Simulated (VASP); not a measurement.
# SiOs (Pm-3m) in VASP: further runs, part 2 of 2

VASP 6.6.1. The steps go on from the part before.

### Step 5. Single point, LDA+U

Input file INCAR:

```
PREC = Accurate
ENCUT = 520
EDIFF = 1E-6
ISMEAR = -1
SIGMA = 0.01
LREAL = False
LASPH = True
NELM = 150
ALGO = Normal
ISIF = 2
LWAVE = False
LCHARG = False
LMAXMIX = 4
LDAU = True
LDAUTYPE = 2
LDAUL = 2 -1
LDAUU = 1 0
LDAUJ = 0 0
LDAUPRINT = 1
GGA = CA
NBANDS = 13
```

Input file KPOINTS:

```
Automatic mesh
0
Gamma
  9 9 9
```

Input file POSCAR:

```
SiOs
1.0
    2.9377890000      0.0000000000      0.0000000000
    0.0000000000      2.9377890000      0.0000000000
    0.0000000000      0.0000000000      2.9377890000
Os Si
1 1
Direct
    0.0000000000      0.0000000000      0.0000000000
    0.5000000000      0.5000000000      0.5000000000
```

Potentials or basis: VASP PAW LDA potentials, release 64 (Os, Si).

Started as:

```console
$ cat potpaw_LDA.64/Os/POTCAR potpaw_LDA.64/Si/POTCAR > POTCAR
$ mpirun -np 1 vasp_std > vasp.out
```

OUTCAR:

```text
PREC = Accurate
   ENCUT = 520
   EDIFF = 1E-6
   ISMEAR = -1
   LREAL = False
   LASPH = True
   NELM = 150
   ISIF = 2
   GGA = CA

 ion  position               nearest neighbor table
   1  0.000  0.000  0.000-   2 2.54   2 2.54   2 2.54   2 2.54   2 2.54   2 2.54   2 2.54   2 2.54

   2  0.500  0.500  0.500-   1 2.54   1 2.54   1 2.54   1 2.54   1 2.54   1 2.54   1 2.54   1 2.54

  LATTYP: Found a simple cubic cell.
 ALAT       =     2.9377890000

  Lattice vectors:

 A1 = (   2.9377890000,   0.0000000000,   0.0000000000)
 A2 = (   0.0000000000,   2.9377890000,   0.0000000000)
 A3 = (   0.0000000000,   0.0000000000,   2.9377890000)

Analysis of symmetry for initial positions (statically):
=====================================================================
 Subroutine PRICEL returns:
 Original cell was already a primitive cell.

 Routine SETGRP: Setting up the symmetry group for a
 simple cubic supercell.

 Subroutine GETGRP returns: Found 48 space group operations
 (whereof 48 operations were pure point group operations)
 out of a pool of 48 trial point group operations.

The static configuration has the point symmetry O_h .

Analysis of symmetry for dynamics (positions and initial velocities):
=====================================================================
 Subroutine PRICEL returns:
 Original cell was already a primitive cell.

 Routine SETGRP: Setting up the symmetry group for a
 simple cubic supercell.

 Subroutine GETGRP returns: Found 48 space group operations
 (whereof 48 operations were pure point group operations)
 out of a pool of 48 trial point group operations.

The dynamic configuration has the point symmetry O_h .

 Subroutine INISYM returns: Found 48 space group operations
 (whereof 48 operations are pure point group operations),
 and found     1 'primitive' translations

----------------------------------------------------------------------------------------

                                     Primitive cell

  volume of cell :      25.3549

  direct lattice vectors                    reciprocal lattice vectors
     2.937789000  0.000000000  0.000000000     0.340392043  0.000000000  0.000000000
     0.000000000  2.937789000  0.000000000     0.000000000  0.340392043  0.000000000
     0.000000000  0.000000000  2.937789000     0.000000000  0.000000000  0.340392043

  length of vectors
     2.937789000  2.937789000  2.937789000     0.340392043  0.340392043  0.340392043

  position of ions in fractional coordinates (direct lattice)
     0.000000000  0.000000000  0.000000000
     0.500000000  0.500000000  0.500000000

  ion indices of the primitive-cell ions
   primitive index   ion index
                 1           1
                 2           2

----------------------------------------------------------------------------------------

 KPOINTS: Automatic mesh
[... 94 lines left out ...]
   angular momentum for each species LDAUL =     2   -1
   U (eV)           for each species LDAUU =   1.0  0.0
   J (eV)           for each species LDAUJ =   0.0  0.0
   GGA     = CA    functional components
   LHFCALC =     F    Hartree Fock is set to
   AEXX    =    0.0000 exact exchange contribution
   IVDW    =     0    specifies the selected vdW correction
   LEPSILON=     F    determine dielectric tensor
   LRPA    =     F    only Hartree local field effects (RPA)
 non-spin polarized calculation
  energy-cutoff  :      520.00
  volume of cell :       25.35
 maximum number of plane-waves:       703
 NGX is ok and might be reduce to    24
   NGX = 11   NGY = 11   NGZ = 11

atom =   1  type =  1  l = 2

 onsite density matrix

spin component  1

  0.7476  0.0000 -0.0000  0.0000 -0.0000
  0.0000  0.7476  0.0000  0.0000 -0.0000
 -0.0000  0.0000  0.5609 -0.0000  0.0000
  0.0000  0.0000 -0.0000  0.7476  0.0000
 -0.0000 -0.0000  0.0000  0.0000  0.5609

spin component  2

  0.7476  0.0000 -0.0000  0.0000 -0.0000
  0.0000  0.7476  0.0000  0.0000 -0.0000
 -0.0000  0.0000  0.5609 -0.0000  0.0000
  0.0000  0.0000 -0.0000  0.7476  0.0000
 -0.0000 -0.0000  0.0000  0.0000  0.5609

 occupancies and eigenvectors

  o =  0.5609  v =  0.0000 -0.0000  0.9999  0.0000 -0.0122  0.0000  0.0000  0.0000  0.0000  0.0000      0.0000  0.0000  0.0000  0.0000  0.0000  0.0000  0.0000  0.0000  0.0000  0.0000
  o =  0.5609  v =  0.0000  0.0000  0.0000  0.0000  0.0000  0.0000 -0.0000  0.9999  0.0000 -0.0122      0.0000  0.0000  0.0000  0.0000  0.0000  0.0000  0.0000  0.0000  0.0000  0.0000
  o =  0.5609  v =  0.0000  0.0000  0.0122 -0.0000  0.9999  0.0000  0.0000  0.0000  0.0000  0.0000      0.0000  0.0000  0.0000  0.0000  0.0000  0.0000  0.0000  0.0000  0.0000  0.0000
  o =  0.5609  v =  0.0000  0.0000  0.0000  0.0000  0.0000  0.0000  0.0000  0.0122 -0.0000  0.9999      0.0000  0.0000  0.0000  0.0000  0.0000  0.0000  0.0000  0.0000  0.0000  0.0000
  o =  0.7476  v =  0.0000  0.0000  0.0000  0.0000  0.0000  1.0000  0.0000  0.0000  0.0000  0.0000      0.0000  0.0000  0.0000  0.0000  0.0000  0.0000  0.0000  0.0000  0.0000  0.0000
  o =  0.7476  v =  1.0000  0.0000  0.0000  0.0000  0.0000  0.0000  0.0000  0.0000  0.0000  0.0000      0.0000  0.0000  0.0000  0.0000  0.0000  0.0000  0.0000  0.0000  0.0000  0.0000
  o =  0.7476  v =  0.0000  0.7101  0.0000  0.7041 -0.0000  0.0000  0.0000  0.0000  0.0000  0.0000      0.0000  0.0000  0.0000  0.0000  0.0000  0.0000  0.0000  0.0000  0.0000  0.0000
  o =  0.7476  v =  0.0000  0.0000  0.0000  0.0000  0.0000  0.0000  0.7101  0.0000  0.7041 -0.0000      0.0000  0.0000  0.0000  0.0000  0.0000  0.0000  0.0000  0.0000  0.0000  0.0000
  o =  0.7476  v =  0.0000  0.0000  0.0000  0.0000  0.0000  0.0000  0.7041  0.0000 -0.7101 -0.0000      0.0000  0.0000  0.0000  0.0000  0.0000  0.0000  0.0000  0.0000  0.0000  0.0000
  o =  0.7476  v =  0.0000  0.7041  0.0000 -0.7101 -0.0000  0.0000  0.0000  0.0000  0.0000  0.0000      0.0000  0.0000  0.0000  0.0000  0.0000  0.0000  0.0000  0.0000  0.0000  0.0000

 number of electron      11.9999999 magnetization

 Free energy of the ion-electron system (eV)
  ---------------------------------------------------
  ext. energy  EPLUGINS =         0.00000000
  ---------------------------------------------------
  free energy    TOTEN  =       -18.35301701 eV

  energy without entropy =      -18.35259486  energy(sigma->0) =      -18.35280594

 E-fermi :  11.5002     XC(G=0): -13.2961

 val. band max:       11.4933402879   @ k =   0.4444   0.4444   0.3333
 cond. band min:      11.5766332628   @ k =   0.4444   0.4444   0.3333
 fundamental gap:      0.0832929748
 Fermi energy:        11.5002496378

 k-point     1 :       0.0000    0.0000    0.0000
  band No.  band energies     occupation
      1      -2.7989      2.00000
      2       5.6523      2.00000
      3       5.6523      2.00000
      4      10.5393      2.00000
      5      10.5393      2.00000
      6      10.5393      2.00000
      7      13.4918      0.00000
      8      13.4918      0.00000
      9      13.4918      0.00000
     10      20.5606      0.00000
     11      21.2533      0.00000
     12      21.2533      0.00000
     13      30.0417      0.00000
[... 354 lines left out ...]
  band No.  band energies     occupation
      1       1.4239      2.00000
      2       4.3772      2.00000
      3       6.0395      2.00000
      4       7.4334      2.00000
      5       8.9937      2.00000
      6       9.2013      2.00000
      7      12.8881      0.00000
      8      14.4609      0.00000
      9      15.9262      0.00000
     10      18.0232      0.00000
     11      21.9427      0.00000
     12      23.2279      0.00000
     13      25.2633      0.00000

 [... further k-points ...]

------------------------ aborting loop because EDIFF is reached ----------------------------------------

  FORCE on cell =-STRESS in cart. coord.  units (eV):
  Direction    XX          YY          ZZ          XY          YZ          ZX
  --------------------------------------------------------------------------------------
  -------------------------------------------------------------------------------------
  Total       -1.0270099     -1.0270099     -1.0270099      0.0000000     -0.0000000      0.0000000
  in kB      -64.8968169    -64.8968169    -64.8968169      0.0000000     -0.0000000      0.0000000
  external PRESSURE =     -64.8968169 kB  Pullay stress =       0.0000000 kB

 VOLUME and BASIS-vectors are now :
 -----------------------------------------------------------------------------
  energy-cutoff  :      520.00
  volume of cell :       25.35
      direct lattice vectors                 reciprocal lattice vectors
     2.937789000  0.000000000  0.000000000     0.340392043  0.000000000  0.000000000
     0.000000000  2.937789000  0.000000000     0.000000000  0.340392043  0.000000000
     0.000000000  0.000000000  2.937789000     0.000000000  0.000000000  0.340392043

 POSITION                                       TOTAL-FORCE (eV/Angst)
 -----------------------------------------------------------------------------------
      0.00000      0.00000      0.00000         0.000000      0.000000      0.000000
      1.46889      1.46889      1.46889         0.000000      0.000000      0.000000
 -----------------------------------------------------------------------------------
    total drift:                               -0.000000      0.000000      0.000000

  FREE ENERGIE OF THE ION-ELECTRON SYSTEM (eV)
  ---------------------------------------------------
  free  energy   TOTEN  =       -18.3530170126 eV

  energy  without entropy=      -18.3525948611  energy(sigma->0) =      -18.35280594
```

stdout:

```text
POSCAR found type information on POSCAR OsSi
 POSCAR found :  2 types and       2 ions
 scaLAPACK will be used
 LDA part: xc-table for (Slater(with rela. corr.)+CA(PZ))
 , standard interpolation
 POSCAR, INCAR and KPOINTS ok, starting setup
 FFT: planning ... GRIDC
 FFT: planning ... GRID_SOFT
 FFT: planning ... GRID
 WAVECAR not read
 entering main loop
```

Run time: 5.4 s. Hardware: 1 thread of Intel Xeon 6975P-C (Granite Rapids), shared host; peak memory 0.13 GiB.

Results:

```yaml
Free_energy: -18.3530 eV
Pressure: -6.5 GPa
Band_gap_on_the_k_mesh: none (metal or under the smearing width)
```

Eigenvalues of the final occupation matrices:
| site | spin | trace | eigenvalues |
| --- | --- | --- | --- |
| site 1 d | 1 | 3.36 | 0.56 0.56 0.75 0.75 0.75 |
| site 1 d | 2 | 3.36 | 0.56 0.56 0.75 0.75 0.75 |

Caveat: U without spin polarisation on a metal has little footing; the U is typed as a test and isn't derived for this compound. Spin-orbit coupling is left out, which matters for the levels of Os.

### Step 6. The runs side by side

```csv
level,potentials or basis,U,cell,k mesh,smearing,mesh quality,gap on the mesh (eV),pressure (GPa)
PBE,"VASP PAW PBE potentials, release 64 (Os, Si)",-,volume scaled by 1.02,9 × 9 × 9,fermi-dirac 0.05 eV,not flagged,none,1.0
PBE,"VASP PAW PBE potentials, release 64 (Os, Si)",-,volume scaled by 0.98,9 × 9 × 9,fermi-dirac 0.05 eV,not flagged,none,14.2
PBE,"VASP PAW PBE potentials, release 64 (Os, Si)",-,as given,4 × 4 × 4,fermi-dirac 0.03 eV,coarse,none,9.6
LDA+U,"VASP PAW LDA potentials, release 64 (Os, Si)",Os d U = 1.0 eV,as given,9 × 9 × 9,fermi-dirac 0.01 eV,not flagged,none,-6.5
```

Alike in all rows: task single point; no spin polarisation; cutoff (eV) 520.

Caveats: some runs use coarse meshes; U without spin polarisation on a metal has little footing (some runs); the U is typed as a test and isn't derived for this compound (some runs).

Total energies depend on the potentials used, so only differences within one code and one set of settings carry meaning.
